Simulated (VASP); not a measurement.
# Sb2PdPt with optB88-vdW: from relaxation to properties, part 6 of 7

Wanted: the relaxed cell of Sb2PdPt and its properties. The cell is invented: it takes the structure of a Materials Project entry for Bi2PdPt (space group 164 there), with some of its atoms replaced by other elements, volume scaled by an estimate. It may not be a known or stable phase. The atoms of the start are displaced at random from the sites of a P-3m1 cell.

VASP 6.6.1; optB88-vdW; plane waves and PAW (Pt, Sb, Pd); invented cell.

Still holding for the runs below: The k-mesh is coarse for a metal.

So far. Step 7 (Zone-centre phonons (optB88-vdW)): The three acoustic modes lie within 0.1 cm⁻¹ of zero, and all others are real. By the characters of their eigenvectors the optical modes sort into (cm⁻¹) Raman active: Eg 122, A1g 125; infrared active: Eu 62, A2u 107, Eu 146, A2u 171. With a centre of inversion no mode is active in both. Step 8 (Volume scan with optB88-vdW): The pressure here is 8.52 GPa.

## 9. Volume scan with optB88-vdW (run 2)

Contents of INCAR:

```
SYSTEM = Sb2PdPt
PREC = Accurate
ENCUT = 400
EDIFF = 1E-06
NELM = 100
ISMEAR = -1
SIGMA = 0.05
LREAL = .FALSE.
ALGO = Normal
GGA = BO
AGGAC = 0
LUSE_VDW = .TRUE.
PARAM1 = 0.1833333333
PARAM2 = 0.22
LASPH = .TRUE.
NBANDS = 21
LORBIT = 11
LWAVE = .FALSE.
LCHARG = .FALSE.
KPAR = 2
ISIF = 2
```

Contents of POSCAR:

```
Sb2PdPt
1.0
    4.1007845281      0.0000000000      0.0000000000
   -2.0503922640      3.5513835739      0.0000000000
    0.0000000000      0.0000000000      5.6269824095
Pt Sb Pd
1 2 1
Direct
    0.0000000000      0.0000000000      0.0000000000
    0.3333333330      0.6666666670      0.7545235140
    0.6666666670      0.3333333330      0.2454764860
    0.0000000000      0.0000000000      0.5000000000
```

Contents of KPOINTS:

```
Automatic mesh
0
Gamma
6 6 4
0 0 0
```

The projector-augmented-wave data sets are Pt, Sb and Pd (PBE family, release 64).

Started as:

```
$ mpirun -np 2 vasp_std
```

The log of the run:

```text
[... set-up lines as in an earlier step ...]
 entering main loop
       N       E                     dE             d eps       ncg     rms          rms(c)
DAV:   1     0.153116453424E+03    0.15312E+03   -0.10802E+04  1024   0.997E+02
DAV:   2    -0.553952724338E+01   -0.15866E+03   -0.15019E+03  1144   0.226E+02
DAV:   3    -0.118781526167E+02   -0.63386E+01   -0.61648E+01  1220   0.469E+01
DAV:   4    -0.119686329347E+02   -0.90480E-01   -0.90347E-01  1103   0.586E+00
DAV:   5    -0.119700272704E+02   -0.13943E-02   -0.13940E-02  1203   0.802E-01    0.106E+01
DAV:   6    -0.116914656247E+02    0.27856E+00   -0.13766E+00  1111   0.108E+01    0.569E+00
DAV:   7    -0.116183873471E+02    0.73078E-01   -0.37466E-01  1066   0.761E+00    0.323E+00
DAV:   8    -0.115887933084E+02    0.29594E-01   -0.13606E-01  1121   0.466E+00    0.782E-01
DAV:   9    -0.115838872972E+02    0.49060E-02   -0.30267E-02  1148   0.197E+00    0.229E-01
DAV:  10    -0.115839004155E+02   -0.13118E-04   -0.13222E-03  1158   0.287E-01    0.154E-01
DAV:  11    -0.115839539339E+02   -0.53518E-04   -0.55576E-04  1088   0.183E-01    0.316E-02
DAV:  12    -0.115839438335E+02    0.10100E-04   -0.47980E-05  1193   0.841E-02    0.885E-03
DAV:  13    -0.115839450529E+02   -0.12194E-05   -0.50488E-06  1088   0.171E-02    0.396E-03
DAV:  14    -0.115839447874E+02    0.26545E-06   -0.42678E-07   724   0.624E-03
   1 F= -.11583945E+02 E0= -.11579844E+02  d E =-.820180E-02
```

Run time: 34 s. Hardware: 2 MPI ranks of Intel Xeon 6975P-C (Granite Rapids), shared host; peak memory 0.77 GiB; 62 s of CPU time.

From OUTCAR (step 9):

```text
   ENCUT  =  400.0 eV  29.40 Ry    5.42 a.u.   6.69  6.69  9.18*2*pi/ulx,y,z

   NELECT =      30.0000    total number of electrons

 E-fermi :   9.6050

 k-point     1 :       0.0000    0.0000    0.0000
  band No.  band energies     occupation
    ...
      8       5.5301      2.00000
      9       6.1609      2.00000
     10       6.1609      2.00000
     11       7.2654      2.00000
     12       7.2654      2.00000
     13       9.6821      0.35209
     14       9.9115      0.00434
     15       9.9115      0.00434
     16      11.9039      0.00000
     17      12.6276      0.00000
    ...

Total vdW correction in eV:      5.5357366

  Total        2.6646892      2.6646892      2.8653169      0.0000000     -0.0000000      0.0000000
  in kB       52.0975198     52.0975197     56.0200070      0.0000000     -0.0000000      0.0000000
  external PRESSURE =      53.4050155 kB  Pullay stress =       0.0000000 kB

 POSITION                                       TOTAL-FORCE (eV/Angst)
 -----------------------------------------------------------------------------------
      0.00000      0.00000      0.00000        -0.000000      0.000000      0.000000
     -0.00000      2.36759      4.24569         0.000000     -0.000000     -0.083937
      2.05039      1.18379      1.38129        -0.000000      0.000000      0.083937
      0.00000      0.00000      2.81349        -0.000000      0.000000      0.000000
 -----------------------------------------------------------------------------------
    total drift:                                0.000000     -0.000000     -0.000000

  FREE ENERGIE OF THE ION-ELECTRON SYSTEM (eV)
  ---------------------------------------------------
  free  energy   TOTEN  =       -11.5839447874 eV

  energy  without entropy=      -11.5757429853  energy(sigma->0) =      -11.57984389

Total vdW correction in eV:      5.5357033

[... 3 parts as in an earlier step ...]

[... 13 further parts left out ...]
```

Numbers from this step:

```
SCF cycles              : 14
free energy (TOTEN)     : -11.58 eV
energy at zero smearing : -11.58 eV
Fermi energy            : 9.605 eV
pressure                : 5.341 GPa
```

Force by atom:

```
atom  x (eV/Å)  y (eV/Å)  z (eV/Å)    size
 Pt1    0.0000    0.0000    0.0000  0.0000
 Sb2    0.0000    0.0000   -0.0839  0.0839
 Sb3    0.0000    0.0000    0.0839  0.0839
 Pd4    0.0000    0.0000    0.0000  0.0000
```

The pressure falls from 8.52 to 5.34 GPa.

The run ends at a pressure of 5.34 GPa, with forces up to 0.084 eV/Å.

## 10. Volume scan with optB88-vdW (run 3)

INCAR is that of step 9.

Contents of POSCAR:

```
Sb2PdPt
1.0
    4.1290666944      0.0000000000      0.0000000000
   -2.0645333472      3.5758766484      0.0000000000
    0.0000000000      0.0000000000      5.6657904111
Pt Sb Pd
1 2 1
Direct
    0.0000000000      0.0000000000      0.0000000000
    0.3333333330      0.6666666670      0.7545235140
    0.6666666670      0.3333333330      0.2454764860
    0.0000000000      0.0000000000      0.5000000000
```

KPOINTS is that of step 9.

Started as:

```
$ mpirun -np 2 vasp_std
```

The log of the run:

```text
[... set-up lines as in an earlier step ...]
 entering main loop
       N       E                     dE             d eps       ncg     rms          rms(c)
DAV:   1     0.154057038408E+03    0.15406E+03   -0.10901E+04  1016   0.100E+03
DAV:   2    -0.586816426612E+01   -0.15993E+03   -0.15104E+03  1178   0.224E+02
DAV:   3    -0.119244704761E+02   -0.60563E+01   -0.58908E+01  1166   0.462E+01
DAV:   4    -0.120017865674E+02   -0.77316E-01   -0.77172E-01  1138   0.566E+00
[...]
DAV:  12    -0.116265267584E+02    0.10585E-04   -0.50452E-05  1203   0.857E-02    0.904E-03
DAV:  13    -0.116265282409E+02   -0.14825E-05   -0.55571E-06  1108   0.178E-02    0.412E-03
DAV:  14    -0.116265279688E+02    0.27210E-06   -0.46876E-07   744   0.674E-03
   1 F= -.11626528E+02 E0= -.11621768E+02  d E =-.952083E-02
```

It took 34 s on 2 MPI ranks; peak memory 0.77 GiB.

Parts of OUTCAR (step 10):

```text
  Total        1.2886264      1.2886264      1.3983290      0.0000000      0.0000000      0.0000000
  in kB       24.6798596     24.6798595     26.7808899      0.0000000      0.0000000      0.0000000
  external PRESSURE =      25.3802030 kB  Pullay stress =       0.0000000 kB

 POSITION                                       TOTAL-FORCE (eV/Angst)
 -----------------------------------------------------------------------------------
      0.00000      0.00000      0.00000        -0.000000      0.000000      0.000000
     -0.00000      2.38392      4.27497         0.000000      0.000000     -0.040400
      2.06453      1.19196      1.39082        -0.000000     -0.000000      0.040400
      0.00000      0.00000      2.83290        -0.000000      0.000000      0.000000
 -----------------------------------------------------------------------------------
    total drift:                                0.000000     -0.000000     -0.000000

  FREE ENERGIE OF THE ION-ELECTRON SYSTEM (eV)
  ---------------------------------------------------
  free  energy   TOTEN  =       -11.6265279688 eV

  energy  without entropy=      -11.6170071341  energy(sigma->0) =      -11.62176755

[... 1 part as in an earlier step ...]

[... 2 further parts left out ...]
[key lines of the parts left out:]
E-fermi :   9.2652
```

The pressure falls from 5.34 to 2.54 GPa.

The run ends at a pressure of 2.54 GPa, with forces up to 0.040 eV/Å.

## 11. Volume scan with optB88-vdW (run 4)

INCAR is that of step 10.

Contents of POSCAR:

```
Sb2PdPt
1.0
    4.1569666400      0.0000000000      0.0000000000
   -2.0784833200      3.6000387100      0.0000000000
    0.0000000000      0.0000000000      5.7040739400
Pt Sb Pd
1 2 1
Direct
    0.0000000000      0.0000000000      0.0000000000
    0.3333333330      0.6666666670      0.7545235140
    0.6666666670      0.3333333330      0.2454764860
    0.0000000000      0.0000000000      0.5000000000
```

KPOINTS is that of step 10.

Started as:

```
$ mpirun -np 2 vasp_std
```

The log of the run:

```text
[... set-up lines as in an earlier step ...]
 entering main loop
       N       E                     dE             d eps       ncg     rms          rms(c)
DAV:   1     0.153968858314E+03    0.15397E+03   -0.10832E+04  1032   0.100E+03
DAV:   2    -0.565339193441E+01   -0.15962E+03   -0.14997E+03  1164   0.222E+02
DAV:   3    -0.119331714455E+02   -0.62798E+01   -0.61264E+01  1187   0.465E+01
DAV:   4    -0.120078203286E+02   -0.74649E-01   -0.74592E-01  1143   0.562E+00
[...]
DAV:  12    -0.116411859501E+02    0.10991E-04   -0.53038E-05  1188   0.865E-02    0.922E-03
DAV:  13    -0.116411877203E+02   -0.17701E-05   -0.59685E-06  1093   0.182E-02    0.426E-03
DAV:  14    -0.116411874633E+02    0.25697E-06   -0.51567E-07   749   0.714E-03
   1 F= -.11641187E+02 E0= -.11635563E+02  d E =-.112495E-01
```

Wall time 34 s (2 MPI ranks); peak memory 0.78 GiB; 62 s of CPU time.

Parts of OUTCAR (step 11):

```text
  Total        0.0311778      0.0311778      0.0475103      0.0000000      0.0000000      0.0000000
  in kB        0.5851767      0.5851767      0.8917213      0.0000000      0.0000000      0.0000000
  external PRESSURE =       0.6873582 kB  Pullay stress =       0.0000000 kB

 POSITION                                       TOTAL-FORCE (eV/Angst)
 -----------------------------------------------------------------------------------
      0.00000      0.00000      0.00000        -0.000000      0.000000      0.000000
     -0.00000      2.40003      4.30386         0.000000     -0.000000      0.000547
      2.07848      1.20001      1.40022        -0.000000      0.000000     -0.000547
      0.00000      0.00000      2.85204        -0.000000      0.000000      0.000000
 -----------------------------------------------------------------------------------
    total drift:                                0.000000     -0.000000     -0.000000

  FREE ENERGIE OF THE ION-ELECTRON SYSTEM (eV)
  ---------------------------------------------------
  free  energy   TOTEN  =       -11.6411874633 eV

  energy  without entropy=      -11.6299380127  energy(sigma->0) =      -11.63556274

[... 2 parts as in an earlier step ...]

[... 1 further part left out ...]
[key lines of the parts left out:]
E-fermi :   8.9380
```

The pressure falls from 2.54 to 0.07 GPa.

The run ends at a pressure of 0.07 GPa, with forces up to 5.5e-4 eV/Å.

## 12. Volume scan with optB88-vdW (run 5)

INCAR is that of step 11.

Contents of POSCAR:

```
Sb2PdPt
1.0
    4.1844970227      0.0000000000      0.0000000000
   -2.0922485114      3.6238807208      0.0000000000
    0.0000000000      0.0000000000      5.7418503650
Pt Sb Pd
1 2 1
Direct
    0.0000000000      0.0000000000      0.0000000000
    0.3333333330      0.6666666670      0.7545235140
    0.6666666670      0.3333333330      0.2454764860
    0.0000000000      0.0000000000      0.5000000000
```

KPOINTS is that of step 11.

Started as:

```
$ mpirun -np 2 vasp_std
```

The log of the run:

```text
[... set-up lines as in an earlier step ...]
 entering main loop
       N       E                     dE             d eps       ncg     rms          rms(c)
DAV:   1     0.154350321181E+03    0.15435E+03   -0.10807E+04  1016   0.992E+02
DAV:   2    -0.581601041580E+01   -0.16017E+03   -0.15022E+03  1188   0.220E+02
DAV:   3    -0.119166164907E+02   -0.61006E+01   -0.59800E+01  1202   0.460E+01
DAV:   4    -0.119895587184E+02   -0.72942E-01   -0.72846E-01  1103   0.556E+00
[...]
DAV:  12    -0.116309728057E+02    0.10724E-04   -0.53415E-05  1193   0.853E-02    0.937E-03
DAV:  13    -0.116309748711E+02   -0.20654E-05   -0.62360E-06  1078   0.187E-02    0.433E-03
DAV:  14    -0.116309746321E+02    0.23901E-06   -0.56465E-07   744   0.759E-03
   1 F= -.11630975E+02 E0= -.11624283E+02  d E =-.133832E-01
```

It took 33 s on 2 MPI ranks; peak memory 0.77 GiB; 62 s of CPU time.

OUTCAR, selected parts (step 12):

```text
  Total       -1.1204552     -1.1204552     -1.1921208      0.0000000     -0.0000000     -0.0000000
  in kB      -20.6175021    -20.6175021    -21.9362207      0.0000000     -0.0000000     -0.0000000
  external PRESSURE =     -21.0570750 kB  Pullay stress =       0.0000000 kB

 POSITION                                       TOTAL-FORCE (eV/Angst)
 -----------------------------------------------------------------------------------
      0.00000      0.00000      0.00000         0.000000      0.000000     -0.000000
     -0.00000      2.41592      4.33236         0.000000      0.000000      0.038570
      2.09225      1.20796      1.40949        -0.000000     -0.000000     -0.038570
      0.00000      0.00000      2.87093         0.000000      0.000000     -0.000000
 -----------------------------------------------------------------------------------
    total drift:                                0.000000     -0.000000     -0.000000

  FREE ENERGIE OF THE ION-ELECTRON SYSTEM (eV)
  ---------------------------------------------------
  free  energy   TOTEN  =       -11.6309746321 eV

  energy  without entropy=      -11.6175914030  energy(sigma->0) =      -11.62428302

[... 1 part as in an earlier step ...]

[... 2 further parts left out ...]
[key lines of the parts left out:]
E-fermi :   8.6244
```

The pressure falls from 0.07 to -2.11 GPa, so it vanishes between these two volumes.

## 13. Volume scan with optB88-vdW (run 6)

INCAR is that of step 12.

Contents of POSCAR:

```
Sb2PdPt
1.0
    4.2116698427      0.0000000000      0.0000000000
   -2.1058349213      3.6474130732      0.0000000000
    0.0000000000      0.0000000000      5.7791361524
Pt Sb Pd
1 2 1
Direct
    0.0000000000      0.0000000000      0.0000000000
    0.3333333330      0.6666666670      0.7545235140
    0.6666666670      0.3333333330      0.2454764860
    0.0000000000      0.0000000000      0.5000000000
```

KPOINTS is that of step 12.

Started as:

```
$ mpirun -np 2 vasp_std
```

The log of the run:

```text
[... set-up lines as in an earlier step ...]
 entering main loop
       N       E                     dE             d eps       ncg     rms          rms(c)
DAV:   1     0.151627781460E+03    0.15163E+03   -0.10806E+04  1040   0.994E+02
DAV:   2    -0.539009287361E+01   -0.15702E+03   -0.14771E+03  1170   0.219E+02
DAV:   3    -0.118588613578E+02   -0.64688E+01   -0.62467E+01  1189   0.459E+01
DAV:   4    -0.119497784709E+02   -0.90917E-01   -0.90787E-01  1123   0.586E+00
[...]
DAV:  12    -0.115990993392E+02    0.10389E-04   -0.53320E-05  1203   0.838E-02    0.955E-03
DAV:  13    -0.115991016972E+02   -0.23580E-05   -0.64963E-06  1083   0.191E-02    0.439E-03
DAV:  14    -0.115991014767E+02    0.22051E-06   -0.61343E-07   774   0.795E-03
   1 F= -.11599101E+02 E0= -.11591194E+02  d E =-.158146E-01
```

Elapsed: 34 s, on 2 MPI ranks; peak memory 0.77 GiB.

From OUTCAR (step 13):

```text
  Total       -2.1730523     -2.1730523     -2.3267043     -0.0000000     -0.0000000      0.0000000
  in kB      -39.2173784    -39.2173783    -41.9903581     -0.0000000     -0.0000000      0.0000000
  external PRESSURE =     -40.1417050 kB  Pullay stress =       0.0000000 kB

 POSITION                                       TOTAL-FORCE (eV/Angst)
 -----------------------------------------------------------------------------------
      0.00000      0.00000      0.00000         0.000000      0.000000      0.000000
     -0.00000      2.43161      4.36049        -0.000000      0.000000      0.073287
      2.10583      1.21580      1.41864        -0.000000      0.000000     -0.073287
      0.00000      0.00000      2.88957         0.000000      0.000000      0.000000
 -----------------------------------------------------------------------------------
    total drift:                               -0.000000     -0.000000     -0.000000

  FREE ENERGIE OF THE ION-ELECTRON SYSTEM (eV)
  ---------------------------------------------------
  free  energy   TOTEN  =       -11.5991014767 eV

  energy  without entropy=      -11.5832869188  energy(sigma->0) =      -11.59119420

[... 1 part as in an earlier step ...]

[... 2 further parts left out ...]
[key lines of the parts left out:]
E-fermi :   8.3245
```

The pressure falls from -2.11 to -4.01 GPa.

The run ends at a pressure of -4.01 GPa, with forces up to 0.073 eV/Å.

## 14. Volume scan with optB88-vdW (run 7)

A prediction first. A parabola through the 6 pressures of evenly scaled cells so far, P = 0.06 -116.4 t +325 t² GPa with t = ln(V/V₁) and V₁ the volume at scale 1, gives -5.62 GPa at t = +0.0583.

INCAR is that of step 13.

Contents of POSCAR:

```
Sb2PdPt
1.0
    4.2384964885      0.0000000000      0.0000000000
   -2.1192482443      3.6706456299      0.0000000000
    0.0000000000      0.0000000000      5.8159469293
Pt Sb Pd
1 2 1
Direct
    0.0000000000      0.0000000000      0.0000000000
    0.3333333330      0.6666666670      0.7545235140
    0.6666666670      0.3333333330      0.2454764860
    0.0000000000      0.0000000000      0.5000000000
```

KPOINTS is that of step 13.

Started as:

```
$ mpirun -np 2 vasp_std
```

The log of the run:

```text
[... set-up lines as in an earlier step ...]
 entering main loop
       N       E                     dE             d eps       ncg     rms          rms(c)
DAV:   1     0.147342726171E+03    0.14734E+03   -0.10751E+04  1024   0.993E+02
DAV:   2    -0.587535779708E+01   -0.15322E+03   -0.14404E+03  1212   0.214E+02
DAV:   3    -0.118193393169E+02   -0.59440E+01   -0.58204E+01  1197   0.453E+01
DAV:   4    -0.118917238161E+02   -0.72384E-01   -0.72264E-01  1133   0.541E+00
[...]
DAV:  12    -0.115481203993E+02    0.10129E-04   -0.54144E-05  1163   0.832E-02    0.971E-03
DAV:  13    -0.115481230478E+02   -0.26485E-05   -0.67589E-06  1078   0.195E-02    0.445E-03
DAV:  14    -0.115481228493E+02    0.19849E-06   -0.66121E-07   744   0.825E-03
   1 F= -.11548123E+02 E0= -.11538964E+02  d E =-.183186E-01
```

It took 34 s on 2 MPI ranks; peak memory 0.78 GiB.

From OUTCAR (step 14):

```text
  Total       -3.1373790     -3.1373790     -3.3626435      0.0000000     -0.0000000      0.0000000
  in kB      -55.5524023    -55.5524022    -59.5410775      0.0000000     -0.0000000      0.0000000
  external PRESSURE =     -56.8819607 kB  Pullay stress =       0.0000000 kB

 POSITION                                       TOTAL-FORCE (eV/Angst)
 -----------------------------------------------------------------------------------
      0.00000      0.00000      0.00000        -0.000000      0.000000      0.000000
     -0.00000      2.44710      4.38827         0.000000     -0.000000      0.104576
      2.11925      1.22355      1.42768        -0.000000      0.000000     -0.104576
      0.00000      0.00000      2.90797        -0.000000      0.000000      0.000000
 -----------------------------------------------------------------------------------
    total drift:                                0.000000     -0.000000     -0.000000

  FREE ENERGIE OF THE ION-ELECTRON SYSTEM (eV)
  ---------------------------------------------------
  free  energy   TOTEN  =       -11.5481228493 eV

  energy  without entropy=      -11.5298042415  energy(sigma->0) =      -11.53896355

[... 1 part as in an earlier step ...]

[... 2 further parts left out ...]
[key lines of the parts left out:]
E-fermi :   8.0382
```

The pressure falls from -4.01 to -5.69 GPa. The parabola predicted -5.62 GPa, +0.07 GPa off.

## 15. Side by side

Times are for 2 MPI ranks of Intel Xeon 6975P-C (Granite Rapids), shared host. The series side by side:

```
no.  volume scale  energy above the lowest point (meV/atom)  pressure (GPa)  time  memory (GiB)
  1          0.94                                     32.44           8.516  30 s          0.72
  2          0.96                                     13.93           5.341  34 s          0.77
  3          0.98                                      3.45           2.538  34 s          0.77
  4             1                                         0         0.06874  34 s          0.78
  5          1.02                                      2.82          -2.106  33 s          0.77
  6          1.04                                     11.09          -4.014  34 s          0.77
  7          1.06                                     24.15          -5.688  34 s          0.78
```

(Continued in part 7 of 7.)

[Lines on the potential files, build, host, timing and source positions are cut from VASP's logs without a mark.]

[Logs are printed without paths, hosts, clocks, repeated set-up lines and the standing remarks that a program may print on its own settings, such as how far it seeks lower states.]

[Hosts, paths, dates, database ids (printed as entryN), source tags and the programs' standing remarks are cut or masked in the printed files.]

[A measured line is paired with the nearest computed mode of its activity, which favours agreement.]

[In band tables of VASP the shares of atoms and orbitals are scaled to a sum of 1 inside the atoms' spheres.]
